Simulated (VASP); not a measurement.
# LaBr3 (Fm-3m) in VASP: notebook

The runs below take LaBr3 through single point, relaxation of cell and atoms, with PBE.

Program: VASP 6.6.1. These are calculated values, not measurements. Logs are shortened: lines on timing, memory, paths and dates and some standing lists are left out, and cuts for length are marked.

### 1 The crystal as given

Symmetry: Fm-3m, No. 225, cubic system. The conventional cell has a = 7.583 Å, b = 7.583 Å, c = 7.583 Å, α = 90.00°, β = 90.00°, γ = 90.00°. Around La (site symmetry m-3m) lie 8 Br at 3.28 Å. Around Br (site symmetry -43m) lie 4 La at 3.28 Å and 4 Br at 3.28 Å. Br (site symmetry m-3m) has 8 Br at 3.28 Å as nearest neighbours.

The cell was built by a generator and needn't be a form met in nature.

### 2 Single point, PBE

File INCAR:

```
SYSTEM = LaBr3
ALGO     = Fast           ! electronic algorithm
EDIFF    = 1E-6           ! SCF threshold, eV
ENCUT    = 520            ! plane-wave cutoff, eV
GGA      = PE             ! functional
ISIF     = 2              ! what is computed and relaxed
ISMEAR   = 0              ! smearing method
LASPH    = .True.         ! aspherical terms in the spheres
LCHARG   = .False.        ! write CHGCAR
LREAL    = .False.        ! projectors in reciprocal space
LWAVE    = .False.        ! write WAVECAR
NBANDS   = 24             ! bands
NELM     = 100            ! most SCF steps
PREC     = Accurate       ! precision mode
SIGMA    = 0.02           ! smearing width, eV
```

File KPOINTS:

```
k-points
0
Gamma
  6 6 6
  0 0 0
```

File POSCAR:

```
LaBr3
1.0
    0.0000000000      3.7916842389      3.7916842389
    3.7916842389      0.0000000000      3.7916842389
    3.7916842389      3.7916842389      0.0000000000
La Br
1 3
Direct
    0.0000000000      0.0000000000      0.0000000000
    0.2500000000      0.2500000000      0.2500000000
    0.7500000000      0.7500000000      0.7500000000
    0.5000000000      0.5000000000      0.5000000000
```

Potentials or basis: VASP PAW PBE potentials, release 64 (La, Br).

On the command line:

```sh
$ cat potpaw_PBE.64/La/POTCAR potpaw_PBE.64/Br/POTCAR > POTCAR
$ mpirun -np 1 vasp_std > vasp.out
```

OUTCAR:

```text
SYSTEM = LaBr3
   EDIFF = 1E-6
   ENCUT = 520
   GGA = PE
   ISIF = 2
   ISMEAR = 0
   LASPH = .True.
   LREAL = .False.
   NELM = 100
   PREC = Accurate

 ion  position               nearest neighbor table
   1  0.000  0.000  0.000-
   2  0.250  0.250  0.250-
   3  0.750  0.750  0.750-
   4  0.500  0.500  0.500-

  LATTYP: Found a face centered cubic cell.
 ALAT       =     7.5833684778

  Lattice vectors:

 A1 = (   0.0000000000,   3.7916842389,   3.7916842389)
 A2 = (   3.7916842389,   0.0000000000,   3.7916842389)
 A3 = (   3.7916842389,   3.7916842389,   0.0000000000)

Analysis of symmetry for initial positions (statically):
=====================================================================
 Subroutine PRICEL returns:
 Original cell was already a primitive cell.

 Routine SETGRP: Setting up the symmetry group for a
 face centered cubic supercell.

 Subroutine GETGRP returns: Found 48 space group operations
 (whereof 48 operations were pure point group operations)
 out of a pool of 48 trial point group operations.

The static configuration has the point symmetry O_h .

Analysis of symmetry for dynamics (positions and initial velocities):
=====================================================================
 Subroutine PRICEL returns:
 Original cell was already a primitive cell.

 Routine SETGRP: Setting up the symmetry group for a
 face centered cubic supercell.

 Subroutine GETGRP returns: Found 48 space group operations
 (whereof 48 operations were pure point group operations)
 out of a pool of 48 trial point group operations.

The dynamic configuration has the point symmetry O_h .

 Subroutine INISYM returns: Found 48 space group operations
 (whereof 48 operations are pure point group operations),
 and found     1 'primitive' translations

----------------------------------------------------------------------------------------

                                     Primitive cell

  volume of cell :     109.0251

  direct lattice vectors                    reciprocal lattice vectors
     0.000000000  3.791684239  3.791684239    -0.131867521  0.131867521  0.131867521
     3.791684239  0.000000000  3.791684239     0.131867521 -0.131867521  0.131867521
     3.791684239  3.791684239  0.000000000     0.131867521  0.131867521 -0.131867521

  length of vectors
     5.362251275  5.362251275  5.362251275     0.228401246  0.228401246  0.228401246

  position of ions in fractional coordinates (direct lattice)
     0.000000000  0.000000000  0.000000000
     0.250000000  0.250000000  0.250000000
     0.750000000  0.750000000  0.750000000
     0.500000000  0.500000000  0.500000000

  ion indices of the primitive-cell ions
   primitive index   ion index
                 1           1
                 2           2
                 3           3
                 4           4

----------------------------------------------------------------------------------------

 KPOINTS: k-points

Automatic generation of k-mesh.
 Grid dimensions read from file:
 generate k-points for:    6    6    6

 Generating k-lattice:

  Cartesian coordinates                     Fractional coordinates (reciprocal lattice)
    -0.021977920  0.021977920  0.021977920     0.166666667  0.000000000  0.000000000
     0.021977920 -0.021977920  0.021977920     0.000000000  0.166666667  0.000000000
     0.021977920  0.021977920 -0.021977920     0.000000000  0.000000000  0.166666667

  Length of vectors
     0.038066874  0.038066874  0.038066874

  Shift w.r.t. Gamma in fractional coordinates (k-lattice)
     0.000000000  0.000000000  0.000000000

 Subroutine IBZKPT returns following result:
 ===========================================

 Found     16 irreducible k-points:

 Following reciprocal coordinates:
            Coordinates               Weight
  0.000000  0.000000  0.000000      1.000000
  0.166667  0.000000  0.000000      8.000000
  0.333333  0.000000  0.000000      8.000000
  0.500000  0.000000  0.000000      4.000000
  0.166667  0.166667  0.000000      6.000000
  0.333333  0.166667  0.000000     24.000000
[... 8 lines left out ...]
 -0.333333  0.333333  0.166667     24.000000
 -0.333333  0.500000  0.166667     12.000000
   k-points           NKPTS =     16   k-points in BZ     NKDIM =     16   number of bands    NBANDS=     24
   number of dos      NEDOS =    301   number of ions     NIONS =      4
   total plane-waves  NPLWV =  64000
   dimension x,y,z NGX =    40 NGY =   40 NGZ =   40
   dimension x,y,z NGXF=    80 NGYF=   80 NGZF=   80
   ions per type =               1   3
   NGX,Y,Z   is equivalent  to a cutoff of  12.40, 12.40, 12.40 a.u.
   NGXF,Y,Z  is equivalent  to a cutoff of  24.80, 24.80, 24.80 a.u.
 SYSTEM =  LaBr3
   PREC   = accura    normal or accurate (medium, high low for compatibility)
   ISTART =      0    job   : 0-new  1-cont  2-samecut
   ICHARG =      2    charge: 1-file 2-atom 10-const
   ISPIN  =      1    spin polarized calculation?
   LNONCOLLINEAR =      F non collinear calculations
   LSORBIT =      F    spin-orbit coupling
   LASPH  =      T    aspherical Exc in radial PAW
   ENCUT  =  520.0 eV  38.22 Ry    6.18 a.u.   9.97  9.97  9.97*2*pi/ulx,y,z
   NELM   =    100;   NELMIN=  2; NELMDL= -5     # of ELM steps
   EDIFF  = 0.1E-05   stopping-criterion for ELM
   LREAL  =      F    real-space projection
   EDIFFG = 0.1E-04   stopping-criterion for IOM
   NSW    =      0    number of steps for IOM
   IBRION =     -1    ionic relax: 0-MD 1-quasi-New 2-CG
   NFREE  =      0    steps in history (QN), initial steepest desc. (CG)
   ISIF   =      2    stress and relaxation
   ISYM   =      2    0-nonsym 1-usesym 2-fastsym
   POTIM  = 0.5000    time-step for ionic-motion
   TEBEG  =    0.0;   TEEND  =   0.0 temperature during run
   PSTRESS=    0.0 pullay stress
   NELECT =      32.0000    total number of electrons
   NUPDOWN=      -1.0000    fix difference up-down
   EMIN   =  10.00;   EMAX   =-10.00  energy-range for DOS
   EFERMI =   0.00;   METHOD = LEGACY
   ISMEAR =     0;   SIGMA  =   0.02  broadening in eV -4-tet -1-fermi 0-gaus
   EFERMI_NEDOS =   21; number of points for ismear=-14 and -15
   IALGO  =     68    algorithm
   IMIX   =      4    mixing-type and parameters
     AMIX     =   0.40;   BMIX     =  1.00
     AMIX_MAG =   1.60;   BMIX_MAG =  1.00
  volume/ion in A,a.u.               =      27.26       183.93
  Fermi-wavevector in a.u.,A,eV,Ry     =   1.087968  2.055961 16.104858  1.183674
  Thomas-Fermi vector in A             =   2.224139
   LORBIT       =      0    0 simple, 1 ext, 2 COOP (PROOUT), +10 PAW based schemes
   GGA     = PE    functional components
   LHFCALC =     F    Hartree Fock is set to
   AEXX    =    0.0000 exact exchange contribution
   IVDW    =     0    specifies the selected vdW correction
   LEPSILON=     F    determine dielectric tensor
   LRPA    =     F    only Hartree local field effects (RPA)
 non-spin polarized calculation
 RMM-DIIS sequential band-by-band and
 Gauss-broadening in eV      SIGMA  =   0.02
  energy-cutoff  :      520.00
  volume of cell :      109.03
 maximum number of plane-waves:      2954
   NGX = 19   NGY = 19   NGZ = 19

 number of electron      32.0000002 magnetization

 Free energy of the ion-electron system (eV)
  ---------------------------------------------------
  ext. energy  EPLUGINS =         0.00000000
  ---------------------------------------------------
  free energy    TOTEN  =       -16.24441107 eV

  energy without entropy =      -16.24441107  energy(sigma->0) =      -16.24441107

 E-fermi :   4.3602     XC(G=0):  -9.5397

 val. band max:        4.2101706452   @ k =   0.5000   0.5000   0.0000
 cond. band min:       6.0421748821   @ k =   0.5000   0.5000   0.0000
 fundamental gap:      1.8320042369
 Fermi energy:         4.3601860659

 k-point     1 :       0.0000    0.0000    0.0000
  band No.  band energies     occupation
      1     -28.6546      2.00000
      2     -12.2117      2.00000
      3     -12.2117      2.00000
      4     -12.2117      2.00000
      5     -10.6313      2.00000
      6      -9.6485      2.00000
[... 16 lines left out ...]
     23       6.3021      0.00000
     24       6.3077      0.00000

 k-point     2 :       0.1667    0.0000    0.0000
  band No.  band energies     occupation
      1     -28.6540      2.00000
      2     -12.2820      2.00000
      3     -12.2142      2.00000
      4     -12.2142      2.00000
      5     -10.4707      2.00000
      6      -9.6927      2.00000
[... 16 lines left out ...]
     23       6.2476      0.00000
     24       6.7850      0.00000

 k-point     3 :       0.3333    0.0000    0.0000
  band No.  band energies     occupation
      1     -28.6528      2.00000
      2     -12.3947      2.00000
      3     -12.2191      2.00000
      4     -12.2191      2.00000
      5     -10.1639      2.00000
      6      -9.7704      2.00000
[... 16 lines left out ...]
     23       6.2178      0.00000
     24       7.6027      0.00000

 k-point     4 :       0.5000    0.0000    0.0000
  band No.  band energies     occupation
      1     -28.6521      2.00000
      2     -12.4416      2.00000
      3     -12.2215      2.00000
      4     -12.2215      2.00000
      5     -10.0037      2.00000
      6      -9.8130      2.00000
[... 16 lines left out ...]
     23       6.2432      0.00000
     24       7.7086      0.00000

 k-point     5 :       0.1667    0.1667    0.0000
  band No.  band energies     occupation
      1     -28.6538      2.00000
      2     -12.2961      2.00000
      3     -12.2181      2.00000
      4     -12.2181      2.00000
      5     -10.4172      2.00000
      6      -9.7095      2.00000
[... 235 lines left out ...]
 k-point    14 :       0.5000    0.3333    0.1667
  band No.  band energies     occupation
      1     -28.6519      2.00000
      2     -12.3960      2.00000
      3     -12.2774      2.00000
      4     -12.2296      2.00000
      5      -9.9468      2.00000
      6      -9.8090      2.00000
[... 16 lines left out ...]
     23       6.2823      0.00000
     24       7.3684      0.00000

 k-point    15 :      -0.3333    0.3333    0.1667
  band No.  band energies     occupation
      1     -28.6515      2.00000
      2     -12.3800      2.00000
      3     -12.3229      2.00000
      4     -12.2343      2.00000
      5      -9.8496      2.00000
      6      -9.8044      2.00000
[... 16 lines left out ...]
     23       6.2993      0.00000
     24       7.3969      0.00000

 k-point    16 :      -0.3333    0.5000    0.1667
  band No.  band energies     occupation
      1     -28.6513      2.00000
      2     -12.4090      2.00000
      3     -12.2972      2.00000
      4     -12.2420      2.00000
      5      -9.8399      2.00000
      6      -9.7631      2.00000
[... 16 lines left out ...]
     23       6.3028      0.00000
     24       7.2748      0.00000

------------------------ aborting loop because EDIFF is reached ----------------------------------------

  FORCE on cell =-STRESS in cart. coord.  units (eV):
  Direction    XX          YY          ZZ          XY          YZ          ZX
  --------------------------------------------------------------------------------------
  -------------------------------------------------------------------------------------
  Total       -0.0464332     -0.0464332     -0.0464332     -0.0000000     -0.0000000     -0.0000000
  in kB       -0.6823594     -0.6823594     -0.6823594     -0.0000000     -0.0000000     -0.0000000
  external PRESSURE =      -0.6823594 kB  Pullay stress =       0.0000000 kB

 VOLUME and BASIS-vectors are now :
 -----------------------------------------------------------------------------
  energy-cutoff  :      520.00
  volume of cell :      109.03
      direct lattice vectors                 reciprocal lattice vectors
     0.000000000  3.791684239  3.791684239    -0.131867521  0.131867521  0.131867521
     3.791684239  0.000000000  3.791684239     0.131867521 -0.131867521  0.131867521
     3.791684239  3.791684239  0.000000000     0.131867521  0.131867521 -0.131867521

 POSITION                                       TOTAL-FORCE (eV/Angst)
 -----------------------------------------------------------------------------------
      0.00000      0.00000      0.00000         0.000000     -0.000000      0.000000
      1.89584      1.89584      1.89584        -0.000000      0.000000      0.000000
      5.68753      5.68753      5.68753         0.000000     -0.000000     -0.000000
      3.79168      3.79168      3.79168         0.000000     -0.000000      0.000000
 -----------------------------------------------------------------------------------
    total drift:                               -0.000000      0.000000      0.000000

  FREE ENERGIE OF THE ION-ELECTRON SYSTEM (eV)
  ---------------------------------------------------
  free  energy   TOTEN  =       -16.2444110667 eV

  energy  without entropy=      -16.2444110667  energy(sigma->0) =      -16.24441107
```

Wall time 2 min (1 thread of Intel Xeon Platinum 8488C (Sapphire Rapids), shared host); peak memory 0.27 GiB.

What came out:

* Free energy: -16.2444 eV
* Pressure: -0.1 GPa
* Band gap on the k mesh: 1.83 eV, direct

Caveat: spin-orbit coupling is left out, which moves the levels of the heavy elements.

(Part 1 of 2 ends here.)
